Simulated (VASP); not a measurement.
# TiCoN2 (P6_3/mmc) in VASP: reference runs

Reference runs on TiCoN2: the cell as given and a disturbed copy.

All numbers are computed with VASP 6.6.1; they aren't measurements. Logs are shortened: lines on timing, memory, paths and dates and some standing lists are left out, and cuts for length are marked.

### 1 Starting point

The structure is hexagonal, space group P6_3/mmc (No. 194). Conventional cell: a = 2.947 Å, b = 2.947 Å, c = 9.420 Å, α = 90.00°, β = 90.00°, γ = 120.00°. Around Co (site symmetry -3m) lie 6 N at 2.03 Å. Ti (site symmetry -6m2) is surrounded by 6 N at 2.11 Å. N (site symmetry 3m) has 3 Co at 2.03 Å and 3 Ti at 2.11 Å as nearest neighbours.

The cell comes from a database or a generator and needn't be the stable form of this composition.

### 2 Single point, PBE, collinear spin, ferromagnetic start

The input, INCAR:

```
SYSTEM = TiCoN2
ALGO = Normal
EDIFF = 1E-7
ENCUT = 520
GGA = PE
ISIF = 2
ISMEAR = -1
ISPIN = 2
LASPH = .True.
LCHARG = .False.
LMAXMIX = 4
LORBIT = 11
LREAL = .False.
LWAVE = .False.
MAGMOM = 2 2 1 1 0 0 0 0
NBANDS = 45
NELM = 120
PREC = Accurate
SIGMA = 0.05
```

The input, KPOINTS:

```
k-points
0
Gamma
  10 10 3
  0 0 0
```

The input, POSCAR:

```
TiCoN2
1.0
    2.9468691999      0.0000000000      0.0000000000
   -1.4734345999      2.5520635887      0.0000000000
    0.0000000000      0.0000000000      9.4202360000
Co Ti N
2 2 4
Direct
    0.0000000000      0.0000000000      0.5000000000
    0.0000000000      0.0000000000      0.0000000000
    0.3333333333      0.6666666667      0.7500000000
    0.6666666667      0.3333333333      0.2500000000
    0.6666666667      0.3333333333      0.6167250000
    0.3333333333      0.6666666667      0.3832750000
    0.3333333333      0.6666666667      0.1167250000
    0.6666666667      0.3333333333      0.8832750000
```

Potentials or basis: VASP PAW PBE potentials, release 64 (Co, Ti_sv, N).

Started as:

```sh
cat potpaw_PBE.64/Co/POTCAR potpaw_PBE.64/Ti_sv/POTCAR potpaw_PBE.64/N/POTCAR > POTCAR
mpirun -np 1 vasp_std > vasp.out
```

OUTCAR:

```text
SYSTEM = TiCoN2
   EDIFF = 1E-7
   ENCUT = 520
   GGA = PE
   ISIF = 2
   ISMEAR = -1
   ISPIN = 2
   LASPH = .True.
   LORBIT = 11
   LREAL = .False.
   NELM = 120
   PREC = Accurate

 ion  position               nearest neighbor table
   1  0.000  0.000  0.500-   5 2.03   6 2.03   6 2.03   5 2.03   5 2.03   6 2.03   3 2.91   4 2.91
                             3 2.91   4 2.91   3 2.91   4 2.91
   2  0.000  0.000  0.000-   7 2.03   8 2.03   7 2.03   8 2.03   8 2.03   7 2.03   3 2.91   4 2.91
                             3 2.91   4 2.91   3 2.91   4 2.91
   3  0.333  0.667  0.750-   5 2.11   8 2.11   5 2.11   8 2.11   5 2.11   8 2.11   1 2.91   2 2.91
                             1 2.91   2 2.91   1 2.91   2 2.91
   4  0.667  0.333  0.250-   6 2.11   7 2.11   6 2.11   7 2.11   6 2.11   7 2.11   1 2.91   2 2.91
                             1 2.91   2 2.91   1 2.91   2 2.91
   5  0.667  0.333  0.617-   1 2.03   1 2.03   1 2.03   3 2.11   3 2.11   3 2.11
   6  0.333  0.667  0.383-   1 2.03   1 2.03   1 2.03   4 2.11   4 2.11   4 2.11
   7  0.333  0.667  0.117-   2 2.03   2 2.03   2 2.03   4 2.11   4 2.11   4 2.11
   8  0.667  0.333  0.883-   2 2.03   2 2.03   2 2.03   3 2.11   3 2.11   3 2.11

  LATTYP: Found a hexagonal cell.
 ALAT       =     2.9468691999
 C/A-ratio  =     3.1966929514

  Lattice vectors:

 A1 = (   2.9468691999,   0.0000000000,   0.0000000000)
 A2 = (  -1.4734345999,   2.5520635887,   0.0000000000)
 A3 = (   0.0000000000,   0.0000000000,   9.4202360000)

Analysis of symmetry for initial positions (statically):
=====================================================================
 Subroutine PRICEL returns:
 Original cell was already a primitive cell.

 Routine SETGRP: Setting up the symmetry group for a
 hexagonal supercell.

 Subroutine GETGRP returns: Found 24 space group operations
 (whereof 12 operations were pure point group operations)
 out of a pool of 24 trial point group operations.

The static configuration has the point symmetry D_3d.
 The point group associated with its full space group is D_6h.

Analysis of symmetry for dynamics (positions and initial velocities):
=====================================================================
 Subroutine PRICEL returns:
 Original cell was already a primitive cell.

 Routine SETGRP: Setting up the symmetry group for a
 hexagonal supercell.

 Subroutine GETGRP returns: Found 24 space group operations
 (whereof 12 operations were pure point group operations)
 out of a pool of 24 trial point group operations.

The dynamic configuration has the point symmetry D_3d.
 The point group associated with its full space group is D_6h.

Analysis of structural, dynamic, and magnetic symmetry:
[... 171 lines left out ...]
  energy without entropy =      -67.34873093  energy(sigma->0) =      -67.37249594

 E-fermi :  10.7842     XC(G=0): -13.2476

 val. band max:       10.7836178997   @ k =   0.3000   0.0000   0.3333
 cond. band min:      10.8083579463   @ k =   0.5000   0.0000   0.0000
 fundamental gap:      0.0247400466
 Fermi energy:        10.7841994280

 spin component 1

 k-point     1 :       0.0000    0.0000    0.0000
  band No.  band energies     occupation
      1     -46.7510      1.00000
      2     -46.7508      1.00000
      3     -23.1453      1.00000
      4     -23.1377      1.00000
      5     -22.7545      1.00000
      6     -22.7545      1.00000
[... 1093 lines left out ...]
     42      14.7415      0.00000
     43      14.9547      0.00000

 [... further k-points ...]

 spin component 2

 k-point     1 :       0.0000    0.0000    0.0000
  band No.  band energies     occupation
      1     -46.7507      1.00000
      2     -46.7505      1.00000
      3     -23.1451      1.00000
      4     -23.1374      1.00000
      5     -22.7542      1.00000
      6     -22.7542      1.00000
[... 1093 lines left out ...]
     42      14.7416      0.00000
     43      14.9549      0.00000

 [... further k-points ...]

 [bands above 43 left out]

------------------------ aborting loop because EDIFF is reached ----------------------------------------

  FORCE on cell =-STRESS in cart. coord.  units (eV):
  Direction    XX          YY          ZZ          XY          YZ          ZX
  --------------------------------------------------------------------------------------
  -------------------------------------------------------------------------------------
  Total       -0.8676574     -0.8676574     -0.3782877     -0.0000000      0.0000000      0.0000000
  in kB      -19.6220664    -19.6220664     -8.5549742     -0.0000000      0.0000000      0.0000000
  external PRESSURE =     -15.9330356 kB  Pullay stress =       0.0000000 kB

 VOLUME and BASIS-vectors are now :
 -----------------------------------------------------------------------------
  energy-cutoff  :      520.00
  volume of cell :       70.85
      direct lattice vectors                 reciprocal lattice vectors
     2.946869200  0.000000000  0.000000000     0.339343192  0.195919883  0.000000000
    -1.473434600  2.552063589  0.000000000     0.000000000  0.391839766  0.000000000
     0.000000000  0.000000000  9.420236000     0.000000000  0.000000000  0.106154453

 POSITION                                       TOTAL-FORCE (eV/Angst)
 -----------------------------------------------------------------------------------
      0.00000      0.00000      4.71012        -0.000000      0.000000     -0.000000
      0.00000      0.00000      0.00000        -0.000000      0.000000     -0.000000
     -0.00000      1.70138      7.06518        -0.000000     -0.000000     -0.000000
      1.47343      0.85069      2.35506         0.000000      0.000000     -0.000000
      1.47343      0.85069      5.80970         0.000000      0.000000     -0.055623
     -0.00000      1.70138      3.61054         0.000000     -0.000000      0.055623
     -0.00000      1.70138      1.09958         0.000000     -0.000000     -0.055623
      1.47343      0.85069      8.32066        -0.000000      0.000000      0.055623
 -----------------------------------------------------------------------------------
    total drift:                                0.000000      0.000000      0.000000

  FREE ENERGIE OF THE ION-ELECTRON SYSTEM (eV)
  ---------------------------------------------------
  free  energy   TOTEN  =       -67.3962609424 eV

  energy  without entropy=      -67.3487309315  energy(sigma->0) =      -67.37249594

 total charge

# of ion       s       p       d       tot
------------------------------------------
    1        0.394   0.591   7.376   8.362
    2        0.394   0.591   7.376   8.362
    3        2.186   6.205   1.995  10.385
    4        2.186   6.205   1.995  10.385
    5        1.247   2.456   0.000   3.703
    6        1.247   2.456   0.000   3.703
    7        1.247   2.456   0.000   3.703
    8        1.247   2.456   0.000   3.703
--------------------------------------------------
tot         10.147  23.417  18.742  52.307

 magnetization (x)

# of ion       s       p       d       tot
------------------------------------------
    1       -0.000  -0.000   0.000   0.000
    2       -0.000  -0.000   0.000   0.000
    3        0.000   0.000   0.000   0.000
    4        0.000   0.000   0.000   0.000
    5       -0.000  -0.000   0.000  -0.000
    6       -0.000  -0.000   0.000  -0.000
    7       -0.000  -0.000   0.000  -0.000
    8       -0.000  -0.000   0.000  -0.000
--------------------------------------------------
tot          0.000  -0.000   0.001   0.001
```

stdout:

```text
POSCAR found type information on POSCAR CoTiN
 POSCAR found :  3 types and       8 ions
 scaLAPACK will be used
 LDA part: xc-table for (Slater+PW92), standard interpolation
 POSCAR, INCAR and KPOINTS ok, starting setup
 FFT: planning ... GRIDC
 FFT: planning ... GRID_SOFT
 FFT: planning ... GRID
 WAVECAR not read
 entering main loop
```

Wall time 2.1 min (1 thread of Intel Xeon 6975P-C (Granite Rapids), shared host); peak memory 0.3 GiB.

Results:

| Quantity | Value |
| --- | --- |
| Free energy | -67.3963 eV |
| Pressure | -1.6 GPa |
| Largest force | 0.056 eV/Å |
| Band gap on the k mesh | none (metal or under the smearing width) |
| Net moment | 0.00 μB per cell |
| Valence electrons inside the program's atomic spheres | Co 8.36; Ti 10.38; N 3.70 |

Forces in eV/Å, atoms in the order of the input:
```
Co   0.000  0.000  0.000
Co   0.000  0.000  0.000
Ti   0.000  0.000  0.000
Ti   0.000  0.000  0.000
N    0.000  0.000 -0.056
N    0.000  0.000  0.056
N    0.000  0.000 -0.056
N    0.000  0.000  0.056
```

Stress tensor (GPa, compression positive):
```
-1.96  0.00  0.00
 0.00 -1.96  0.00
 0.00  0.00 -0.86
```

Caveat: the starting moments collapsed, and a magnetic state may lie lower.

### 3 Single point, PBE, collinear spin, ferromagnetic start (atoms moved at random, drawn with an rms of 0.05 Å)

The input, INCAR:

```
PREC     = Accurate       # precision mode
ENCUT    = 520            # plane-wave cutoff, eV
EDIFF    = 1E-7           # SCF threshold, eV
ISMEAR   = -1             # smearing method
SIGMA    = 0.05           # smearing width, eV
LREAL    = False          # projectors in reciprocal space
LASPH    = True           # aspherical terms in the spheres
NELM     = 120            # most SCF steps
ALGO     = Normal         # electronic algorithm
ISIF     = 2              # what is computed and relaxed
LWAVE    = False          # write WAVECAR
LCHARG   = True           # write CHGCAR
ISPIN    = 2              # spin polarisation
MAGMOM   = 2 2 1 1 0 0 0 0 # initial moments
LORBIT   = 11             # projections on sites
LMAXMIX  = 4              # l up to which the mixer works
GGA      = PE             # functional
LELF     = True           # ELF
LVHAR    = True         
NBANDS   = 45             # bands
```

The input, KPOINTS:

```
regular mesh
0
Gamma
  10 10 3
```

The input, POSCAR:

```
TiCoN2
1.0
    2.9468691999      0.0000000000      0.0000000000
   -1.4734345999      2.5520635887      0.0000000000
    0.0000000000      0.0000000000      9.4202360000
Co Ti N
2 2 4
Direct
   -0.0070470000     -0.0044080000      0.4990010000
    0.0125200000      0.0002570000      0.0022430000
    0.3344290000      0.6668660000      0.7512310000
    0.6595900000      0.3291360000      0.2527630000
    0.6741060000      0.3554770000      0.6188320000
    0.3395600000      0.6714540000      0.3847820000
    0.2878480000      0.6619800000      0.1197720000
    0.6802010000      0.3398330000      0.8824150000
```

Potentials or basis: VASP PAW PBE potentials, release 64 (Co, Ti_sv, N).

Started as:

```sh
cat potpaw_PBE.64/Co/POTCAR potpaw_PBE.64/Ti_sv/POTCAR potpaw_PBE.64/N/POTCAR > POTCAR
mpirun -np 1 vasp_std > vasp.out
```

OUTCAR:

```text
PREC = Accurate
   ENCUT = 520
   EDIFF = 1E-7
   ISMEAR = -1
   LREAL = False
   LASPH = True
   NELM = 120
   ISIF = 2
   ISPIN = 2
   LORBIT = 11
   GGA = PE

 ion  position               nearest neighbor table
   1  0.993  0.996  0.499-   6 1.98   5 1.99   6 2.02   6 2.03   5 2.07   5 2.07   4 2.88   4 2.88
                             4 2.88   3 2.91   3 2.93   3 2.93
   2  0.013  0.000  0.002-   7 1.92   7 2.03   8 2.03   8 2.04   8 2.05   7 2.16   4 2.88   3 2.90
                             3 2.91   4 2.92   3 2.93   4 2.93
   3  0.334  0.667  0.751-   8 2.08   5 2.08   5 2.10   8 2.12   8 2.12   5 2.16   2 2.90   1 2.91
                             2 2.91   1 2.93   1 2.93   2 2.93
   4  0.660  0.329  0.253-   7 2.04   6 2.09   6 2.10   7 2.12   6 2.13   7 2.19   1 2.88   1 2.88
                             1 2.88   2 2.88   2 2.92   2 2.93
   5  0.674  0.355  0.619-   1 1.99   1 2.07   1 2.07   3 2.08   3 2.10   3 2.16
   6  0.340  0.671  0.385-   1 1.98   1 2.02   1 2.03   4 2.09   4 2.10   4 2.13
   7  0.288  0.662  0.120-   2 1.92   2 2.03   4 2.04   4 2.12   2 2.16   4 2.19
   8  0.680  0.340  0.882-   2 2.03   2 2.04   2 2.05   3 2.08   3 2.12   3 2.12

  LATTYP: Found a hexagonal cell.
 ALAT       =     2.9468691999
 C/A-ratio  =     3.1966929514

  Lattice vectors:

 A1 = (   2.9468691999,   0.0000000000,   0.0000000000)
 A2 = (  -1.4734345999,   2.5520635887,   0.0000000000)
 A3 = (   0.0000000000,   0.0000000000,   9.4202360000)

Analysis of symmetry for initial positions (statically):
=====================================================================
 Subroutine PRICEL returns:
 Original cell was already a primitive cell.

 Routine SETGRP: Setting up the symmetry group for a
 hexagonal supercell.

 Subroutine GETGRP returns: Found  1 space group operations
 (whereof  1 operations were pure point group operations)
 out of a pool of 24 trial point group operations.

The static configuration has the point symmetry C_1 .

Analysis of symmetry for dynamics (positions and initial velocities):
[... 1305 lines left out ...]
 k-point     1 :       0.0000    0.0000    0.0000
  band No.  band energies     occupation
      1     -46.7484      1.00000
      2     -46.7225      1.00000
      3     -23.1357      1.00000
      4     -23.1203      1.00000
      5     -22.7610      1.00000
      6     -22.7499      1.00000
[... 1093 lines left out ...]
     42      14.1197      0.00000
     43      14.6721      0.00000

 [... further k-points ...]

 [bands above 43 left out]

------------------------ aborting loop because EDIFF is reached ----------------------------------------

  FORCE on cell =-STRESS in cart. coord.  units (eV):
  Direction    XX          YY          ZZ          XY          YZ          ZX
  --------------------------------------------------------------------------------------
  -------------------------------------------------------------------------------------
  Total       -0.2159581     -0.6202153      0.3490494      0.0932876     -0.3841672      0.7103184
  in kB       -4.8838899    -14.0261650      7.8937492      2.1096978     -8.6879392     16.0638463
  external PRESSURE =      -3.6721019 kB  Pullay stress =       0.0000000 kB

 VOLUME and BASIS-vectors are now :
 -----------------------------------------------------------------------------
  energy-cutoff  :      520.00
  volume of cell :       70.85
      direct lattice vectors                 reciprocal lattice vectors
     2.946869200  0.000000000  0.000000000     0.339343192  0.195919883  0.000000000
    -1.473434600  2.552063589  0.000000000     0.000000000  0.391839766  0.000000000
     0.000000000  0.000000000  9.420236000     0.000000000  0.000000000  0.106154453

 POSITION                                       TOTAL-FORCE (eV/Angst)
 -----------------------------------------------------------------------------------
      1.45916      2.54081      4.70071         0.063831      0.079333      0.160006
      0.03652      0.00066      0.02113        -0.195222      0.112728     -0.295079
      0.00294      1.70188      7.07677         0.039199      0.151385      0.047780
      1.45877      0.83998      2.38109        -0.225794     -0.086758     -0.077780
      1.46273      0.90720      5.82954         0.114847     -0.216521     -0.241711
      0.01130      1.71359      3.62474        -0.103026      0.040942      0.164176
     -0.12713      1.68942      1.12828         0.689018      0.028353     -0.085529
      1.50374      0.86728      8.31256        -0.382853     -0.109463      0.328137
 -----------------------------------------------------------------------------------
    total drift:                               -0.000159      0.000017     -0.000152

  FREE ENERGIE OF THE ION-ELECTRON SYSTEM (eV)
  ---------------------------------------------------
  free  energy   TOTEN  =       -67.3269723466 eV

  energy  without entropy=      -67.2814707813  energy(sigma->0) =      -67.30422156

 total charge

# of ion       s       p       d       tot
------------------------------------------
    1        0.395   0.591   7.380   8.366
    2        0.391   0.581   7.379   8.351
    3        2.189   6.211   1.998  10.398
    4        2.187   6.210   2.010  10.407
    5        1.248   2.455   0.000   3.704
    6        1.247   2.463   0.000   3.710
    7        1.249   2.459   0.000   3.708
    8        1.248   2.456   0.000   3.704
--------------------------------------------------
tot         10.155  23.425  18.767  52.347

 magnetization (x)

# of ion       s       p       d       tot
------------------------------------------
    1       -0.000  -0.000  -0.000  -0.000
    2        0.000   0.000   0.000   0.000
    3        0.000   0.000   0.000   0.000
    4       -0.000  -0.000  -0.001  -0.001
    5       -0.000  -0.000   0.000  -0.000
    6        0.000   0.000   0.000   0.000
    7        0.000   0.000   0.000   0.000
    8       -0.000  -0.000   0.000  -0.000
--------------------------------------------------
tot          0.000   0.000  -0.001  -0.000
```

OSZICAR:

```text
N       E                     dE             d eps       ncg     rms          rms(c)
DAV:   1     0.755027743480E+03    0.75503E+03   -0.28375E+04 27920   0.175E+03
DAV:   2     0.408944441522E+02   -0.71413E+03   -0.66593E+03 27670   0.493E+02
DAV:   3    -0.755670432341E+02   -0.11646E+03   -0.10838E+03 36120   0.189E+02
[... 15 lines left out ...]
DAV:  19    -0.673268888989E+02   -0.61968E-03   -0.16709E-03 37132   0.284E-01    0.777E-02
DAV:  20    -0.673269518433E+02   -0.62944E-04   -0.31277E-04 39509   0.132E-01    0.390E-02
DAV:  21    -0.673269681742E+02   -0.16331E-04   -0.47523E-05 37908   0.390E-02    0.251E-02
DAV:  22    -0.673269720372E+02   -0.38630E-05   -0.22391E-05 36181   0.267E-02    0.110E-02
DAV:  23    -0.673269722674E+02   -0.23025E-06   -0.30966E-06 36651   0.106E-02    0.636E-03
DAV:  24    -0.673269723466E+02   -0.79166E-07   -0.82368E-07 31112   0.569E-03
   1 F= -.67326972E+02 E0= -.67304222E+02  d E =-.455016E-01  mag=     0.0002
```

stdout:

```text
POSCAR found type information on POSCAR CoTiN
 POSCAR found :  3 types and       8 ions
 scaLAPACK will be used
 LDA part: xc-table for (Slater+PW92), standard interpolation
 POSCAR, INCAR and KPOINTS ok, starting setup
 FFT: planning ... GRIDC
 FFT: planning ... GRID_SOFT
 FFT: planning ... GRID
 WAVECAR not read
 entering main loop
```

Wall time 12 min (1 thread of Intel Xeon 6975P-C (Granite Rapids), shared host); peak memory 0.74 GiB.

What came out:

| Property | Result |
| --- | --- |
| Free energy | -67.3270 eV |
| Pressure | -0.4 GPa |
| Largest force | 0.695 eV/Å |
| Band gap on the k mesh | none (metal or under the smearing width) |
| Net moment | 0.00 μB per cell |
| Valence electrons inside the program's atomic spheres | Co 8.37, 8.35; Ti 10.40, 10.41; N 3.70, 3.71 |

Forces on the atoms (eV/Å):
```
Co   0.064  0.079  0.160
Co  -0.195  0.113 -0.295
Ti   0.039  0.151  0.048
Ti  -0.226 -0.087 -0.078
N    0.115 -0.217 -0.242
N   -0.103  0.041  0.164
N    0.689  0.028 -0.086
N   -0.383 -0.109  0.328
```

Stress tensor (GPa, compression positive):
```
-0.49  0.21  1.61
 0.21 -1.40 -0.87
 1.61 -0.87  0.79
```

Caveat: the starting moments collapsed, and a magnetic state may lie lower.
